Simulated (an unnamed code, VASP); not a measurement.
## Se (Selenium) in two plane-wave programs

Wanted: the spread between two codes on one cell, functional and k mesh. The cell is taken from a series of runs on this material, whose earlier steps may have relaxed, scaled, displaced or heated it; both programs get it as it stands.

Program: the unnamed code. Level of theory: plane waves, with VASP 6.6.1 beside it; HF with an exact-exchange share of 1. Results are calculated unless marked as measured.

### Step 1. Set-up

It takes space group P3_121 (No. 152, trigonal). The conventional cell has a = 4.366 Å, b = 4.366 Å, c = 4.954 Å, α = 90.00°, β = 90.00°, γ = 120.00°. Nearest to Se lie 2 Se at 2.37 Å.

As a file:

```cif
data_structure
_symmetry_space_group_name_H-M 'P 1'
_symmetry_Int_Tables_number 1
_cell_length_a 4.3662
_cell_length_b 4.3662
_cell_length_c 4.9536
_cell_angle_alpha 90.000
_cell_angle_beta 90.000
_cell_angle_gamma 120.000
_cell_volume 81.78
loop_
_atom_site_label
_atom_site_type_symbol
_atom_site_fract_x
_atom_site_fract_y
_atom_site_fract_z
_atom_site_occupancy
Se1 Se 0.22540 0.00000 0.33333 1
Se2 Se 0.00000 0.22540 0.66667 1
Se3 Se 0.77460 0.77460 0.00000 1
```

### Step 2. The unnamed code: G0W0 gap, HF with an exact-exchange share of 1

The unnamed code runs on its PAW soft_1 files.

Quasiparticle shifts depend on high empty states and on the cores, so they are the hardest test of two PAW sets.

input.yaml

```yaml
crystal:
  lattice:
    - [4.3662, 0.0, 0.0]
    - [-2.1831, 3.781240118, 0.0]
    - [0.0, 0.0, 4.9536]
  atoms:
    - { symbol: Se, position: [0.2254, 0.0, 0.3333333333] }
    - { symbol: Se, position: [0.0, 0.2254, 0.6666666667] }
    - { symbol: Se, position: [0.7746, 0.7746, 0.0] }
kpoints:
  mp_grid: { grid: [6, 6, 4] }
hamiltonian:
  xc: hf
  pseudopotentials: { kind: paw, paw: { folder: soft_1 } }
scf:
  occupations: { method: fixed }
gw:
  n_empty_bands: 185
  ecut_chi: 100
  qp_bands: [v2, c2]
  qp_kpoints: band_edges
  screening: { model: contour_deformation }
```

Started as:

```bash
$ dft run input.yaml --threads 2 --pin off --max-ram 92160MiB --backend cuda --events-out ev --progress --plain --runs-dir out --devices 1 --max-vram 13GiB
```

Numbers of over 12 decimals in the logs are rounded to 6 here.

What it wrote:

```text
GPUs: using 1 of 1 available (devices: 1).
Engine: dft, x86_64-unknown-linux-gnu
Pseudopotentials: kind: paw
Pseudopotential: Se, paw, valence charge 16, recommended cutoff 420 eV (normal), soft_1/Se.paw
Functional definition: HF
  exchange = exact_x
  correlation = 0
davidson cushion auto → on  (no smearing: the cushion is to keep the highest requested band from converging to the state above it; pin scf.eigensolver.cushion to override)
device memory: the entry about to start is reckoned to put 0.9 GiB on a device that reports 34.2 GiB free (of which the cap on the GPU budget leaves the run 13.0 GiB)
GPU FFT provider: cuFFT
GPU libraries: cuBLAS 13.8.2, cuFFT 12.4.0, cuSOLVER 12.3.4
Crystal: 3 atoms, lattice volume = 81.782 Å³
Basis set: ecut = 420 eV, 1583 PW (Γ)
Bands: 29, of which v1, the nominal top of the filled ones, is band 24 counted from 1 (23 counted from 0)
Symmetry: 6 space group operations
Space group: P3121 (ITA 152), of the structure as read, at distance tolerance 4.3e-5 Å
k-points: 24 of 144 (time reversal used)
Non-local potential: Se, projectors of the file, l = 0: 2, l = 1: 2, l = 2: 3, l = 3: 1
PAW form: soft (Blöchl's): semilocal exchange-correlation on the pseudo side does not see the compensation charge
PAW frozen core: Se, regenerated for the run's functional, and the local potential with it (the file was generated under x = pbe(κ = 0.804, μ = 0.219515), c = pbe(β = 0.066725))
PAW one-centre angular grid: Se, 590 points (default); XC on 64 Gauss nodes
Initial density: superposition of atomic densities (chi_scale 0.1, normalization cell)
Initial wavefunctions: pseudopotential atomic-orbital guess
GPU buffer pool allocated for 32400 grid points (all kernels)
GPU transforms: local potential and band sums: pruned to the plane-wave sphere, on 30×30×36
Functional: x = pbe(κ = 0.804, μ = 0.219515), c = none, warm-up for x = 0 pbe(κ = 0.804, μ = 0.219515) + 1 exact, c = none
iter 1 solved again at ethr=9.27e-4 eV; its pass at ethr=1.00e-1 eV (dr2=4.45e-1 eV) is discarded
SCF iter   1: F=—  HF=-16271.014154 eV  |F-HF|=—  |Δ(HF+E_count)|=         —  Δρ=2.86e-2  dr2=4.34e-1  ethr=9.27e-4  ⟨swp⟩=5.2  Hψ=3820  notcnv=0
preconditioner: auto → none  [insulator: Δε(μ)=1.164 eV  Ē_g=10.508 eV  n_scr=20 (ndim 8)  ℏωp=17.4 eV  f_vac=0.063]
SCF iter   2: F=—  HF=-16270.938182 eV  |F-HF|=—  |Δ(HF+E_count)|=   7.60e-2  Δρ=1.25e-2  dr2=7.89e-2  ethr=9.05e-4  ⟨swp⟩=2.1  Hψ=1539  notcnv=0
iter 3 solved again at ethr=3.85e-6 eV; its pass at ethr=1.64e-4 eV (dr2=1.85e-3 eV) is discarded
SCF iter   3: F=—  HF=-16270.938558 eV  |F-HF|=—  |Δ(HF+E_count)|=   3.75e-4  Δρ=1.89e-3  dr2=1.75e-3  ethr=3.85e-6  ⟨swp⟩=4.0  Hψ=4139  notcnv=0
SCF iter   4: F=—  HF=-16270.938685 eV  |F-HF|=—  |Δ(HF+E_count)|=   1.27e-4  Δρ=7.06e-4  dr2=1.52e-4  ethr=3.65e-6  ⟨swp⟩=3.0  Hψ=1801  notcnv=0
SCF iter   5: F=-16270.938770 eV  HF=-16270.938771 eV  |F-HF|=9.20e-7  |Δ(HF+E_count)|=   8.66e-5  Δρ=1.15e-4  dr2=5.27e-6  ethr=3.17e-7  ⟨swp⟩=3.0  Hψ=2001  notcnv=0
SCF 1 stopped early in 5 iterations: F = -16270.938770 eV  dr2 = 5.27e-6
  greatest PAW one-centre occupation: 1.000 electrons in one spin orbital (limit 2), on the Se atom at site 0 (counted from 0), in its partial waves of l = 2
device memory: the entry about to start is reckoned to put 1.6 GiB (of the 1.7 GiB reckoned in all, the device holds 0.1 GiB already) on a device that reports 32.8 GiB free (of which the cap on the GPU budget leaves the run 12.9 GiB)
GPU FFT provider: cuFFT
GPU libraries: cuBLAS 13.8.2, cuFFT 12.4.0, cuSOLVER 12.3.4
Initial density: handed on by an earlier stage of this run
Initial wavefunctions: those handed on with the density
GPU buffer pool allocated for 32400 grid points (all kernels)
GPU transforms: local potential and band sums: pruned to the plane-wave sphere, on 30×30×36
Functional: x = 0 pbe(κ = 0.804, μ = 0.219515) + 1 exact, c = none
Exchange kernel: α = 1.0000, full range, Wigner–Seitz truncation, v(0) = 17749.8524 eV·Å³, q-mesh 6×6×4, nearest image of the exchange supercell L = 19.81 Å, pair-density grid 18×18×24, without the augmentation charges, whose exchange is taken in its separable form by FFT convolution over the k-point mesh (sized by the pseudopotential files, 27×27×36 at the most), smooth part of the exact exchange by density-matrix convolution in up to 3.77 GiB of GPU memory as planned if the GPU has room (build and FFT work areas not counted)
Frozen-core exchange: fock
SCF iter   1: F=—  HF=-16287.682640 eV  |F-HF|=—  |Δ(HF+E_count)|=         —  Δρ=1.33e-2  dr2=7.48e-2  ethr=1.10e-7  ⟨swp⟩=8.4  Hψ=3906  notcnv=0
preconditioner: auto → none  [insulator: Δε(μ)=6.294 eV  Ē_g=15.621 eV  n_scr=20 (ndim 8)  ℏωp=15.1 eV  f_vac=0.103]
SCF iter   2: F=—  HF=-16287.530563 eV  |F-HF|=—  |Δ(HF+E_count)|=   1.52e-1  Δρ=5.10e-3  dr2=1.58e-2  ethr=1.10e-7  ⟨swp⟩=5.0  Hψ=3380  notcnv=0
[...]
--- Band table (eV; the first three rows and the last of 24) ---
  k-point 0: bands = [... 20 lower, -0.2866, 0.8484, 0.8484, 2.9907, 13.1019, 13.1019]
  k-point 1: bands = [... 20 lower, -0.0535, 1.1043, 1.5219, 2.4992, 12.3501, 12.4219]
  k-point 2: bands = [... 20 lower, -0.0147, 1.6371, 1.6371, 2.1112, 11.9411, 11.9411]
  k-point 23: bands = [... 20 lower, -2.5449, 2.5697, 3.8435, 3.8435, 11.9805, 14.0444]
  guard bands above this table: 3 of the run's 29 bands. The solve was not asked for them (output.publish_guard_bands: true or output.eigenvalues: true publishes all)
--- G₀W₀: contour deformation, 5 samples at zero and on the imaginary axis and 2 off it, 144 q-points, 185 empty bands' worth ---
  eigenvalues of the whole cell's RPA ε∞ on this k-mesh (on a slab, of 1 + 4πα/V) = 2.7748, 2.7748, 3.6330; static W/v taken at q = 0 is 0.321123
  bands read: the sum over 209 bands ends inside a degenerate multiplet in 1 slot, whose members it reads at an even weight; the widest, k=0: bands 209 to 210 (counted from 1) at 1/2 each
  gw.qp_kpoints: band_edges: 19 of 24 stored k-points solved, in 2 passes; an edge of the gap read off the rows below is read off those points alone
    valence top: of the k-points left out ik 15 came nearest to being solved in a further pass, in band 24 (counted from 1, as in the quasiparticle table): it holds the edge there only if its correction is more favourable than any solved in that band by at least 0.583 eV; those differ by 0.512 eV
    conduction bottom: of the k-points left out ik 15 came nearest to being solved in a further pass, in band 25 (counted from 1, as in the quasiparticle table): it holds the edge there only if its correction is more favourable than any solved in that band by at least 0.465 eV; those differ by 0.168 eV
    ik  band        ε_KS         Σx   Σc(E_QP)       V_xc       Z   E_QP_lin       E_QP  E_QP is
     0    23      0.8484   -17.5723     1.7186   -17.5660  0.8614     2.5470     2.5607  root
     0    24      2.9907   -18.0075     1.4965   -17.9933  0.8700     4.4645     4.4730  root
     0    25     13.1019    -9.5700    -2.8836    -9.5803  0.8751    10.2568    10.2286  root
     0    26     13.1019    -9.5700    -2.8836    -9.5803  0.8751    10.2568    10.2286  root
     1    23      1.5219   -17.7170     1.6197   -17.7058  0.8653     3.1194     3.1305  root
     1    24      2.4992   -17.7944     1.5296   -17.7824  0.8684     4.0075     4.0168  root
     1    25     12.3501    -8.2686    -2.7985    -8.2822  0.8822     9.5895     9.5652  root
     1    26     12.4219    -9.3948    -2.7414    -9.4079  0.8781     9.7173     9.6937  root
     2    23      1.6371   -17.4100     1.5882   -17.4014  0.8653     3.2058     3.2167  root
     2    24      2.1112   -17.8911     1.5541   -17.8738  0.8681     3.6384     3.6479  root
     2    25     11.9411    -7.9172    -2.7425    -7.9312  0.8843     9.2351     9.2125  root
     2    26     11.9411    -7.9172    -2.7425    -7.9312  0.8843     9.2351     9.2125  root
     3    23      1.7289   -17.8701     1.4503   -17.8578  0.8677     3.1585     3.1668  root
     3    24      2.8174   -17.9208     1.4860   -17.9053  0.8698     4.2795     4.2879  root
     3    25     12.8302    -8.9523    -2.8272    -8.9663  0.8791    10.0427    10.0169  root
     3    26     12.9847    -9.2608    -2.8365    -9.2732  0.8774    10.1871    10.1606  root
     4    23      1.9601   -17.7934     1.4987   -17.7799  0.8677     3.4364     3.4454  root
     4    24      2.7483   -17.7794     1.3736   -17.7631  0.8713     4.0986     4.1056  root
     4    25     12.3277    -9.0996    -2.7249    -9.1141  0.8803     9.6400     9.6172  root
     4    26     12.5330    -8.3573    -2.7882    -8.3703  0.8815     9.7822     9.7578  root
     5    23      2.0853   -17.7398     1.4935   -17.7227  0.8689     3.5531     3.5617  root
     5    24      2.2691   -17.6116     1.4110   -17.5978  0.8695     3.6586     3.6663  root
     5    25     12.1641    -8.7935    -2.7299    -8.8088  0.8816     9.4720     9.4495  root
     5    26     12.4550    -8.8362    -2.7557    -8.8495  0.8798     9.7363     9.7125  root
[...]
22    23      2.4116   -17.8388     1.2867   -17.8244  0.8716     3.6779     3.6839  root
    22    24      3.3589   -17.7680     1.2209   -17.7489  0.8740     4.5556     4.5606  root
    22    25     13.1203    -9.9797    -2.8025    -9.9938  0.8767    10.3576    10.3320  root
    22    26     14.4678    -9.4908    -2.9226    -9.5034  0.8719    11.5894    11.5579  root
    23    23      3.8435   -17.9878     1.1395   -17.9640  0.8760     4.9551     4.9592  root
    23    24      3.8435   -17.9878     1.1395   -17.9640  0.8760     4.9551     4.9592  root
    23    25     11.9805    -9.9693    -2.7865    -9.9979  0.8797     9.2455     9.2225  root
    23    26     14.0444    -9.3216    -2.9033    -9.3387  0.8735    11.1881    11.1582  root
```

The job ended after 88 s (1 × NVIDIA H100 80GB HBM3 (shared by up to 6 runs) with 2 threads of AMD EPYC 7R13 (Zen 3), shared host; peak memory 1.8 GiB).

In the SCF lines HF is the Harris–Foulkes energy and dr2 the Hartree energy of the density residual, in eV; the loop may stop once dr2 is under the threshold and the program's other checks hold. Hψ counts applications of the Hamiltonian.

(Part 1 of 2 ends here.)

[Lines on the potential files, build, host, timing and source positions are cut from VASP's logs without a mark.]

[Logs are printed without paths, hosts, clocks, repeated set-up lines and the standing remarks that a program may print on its own settings, such as how far it seeks lower states.]

[Hosts, paths, dates, database ids (printed as entryN), source tags and the programs' standing remarks are cut or masked in the printed files.]

[VASP runs that did not converge can be left out without a line of their own.]
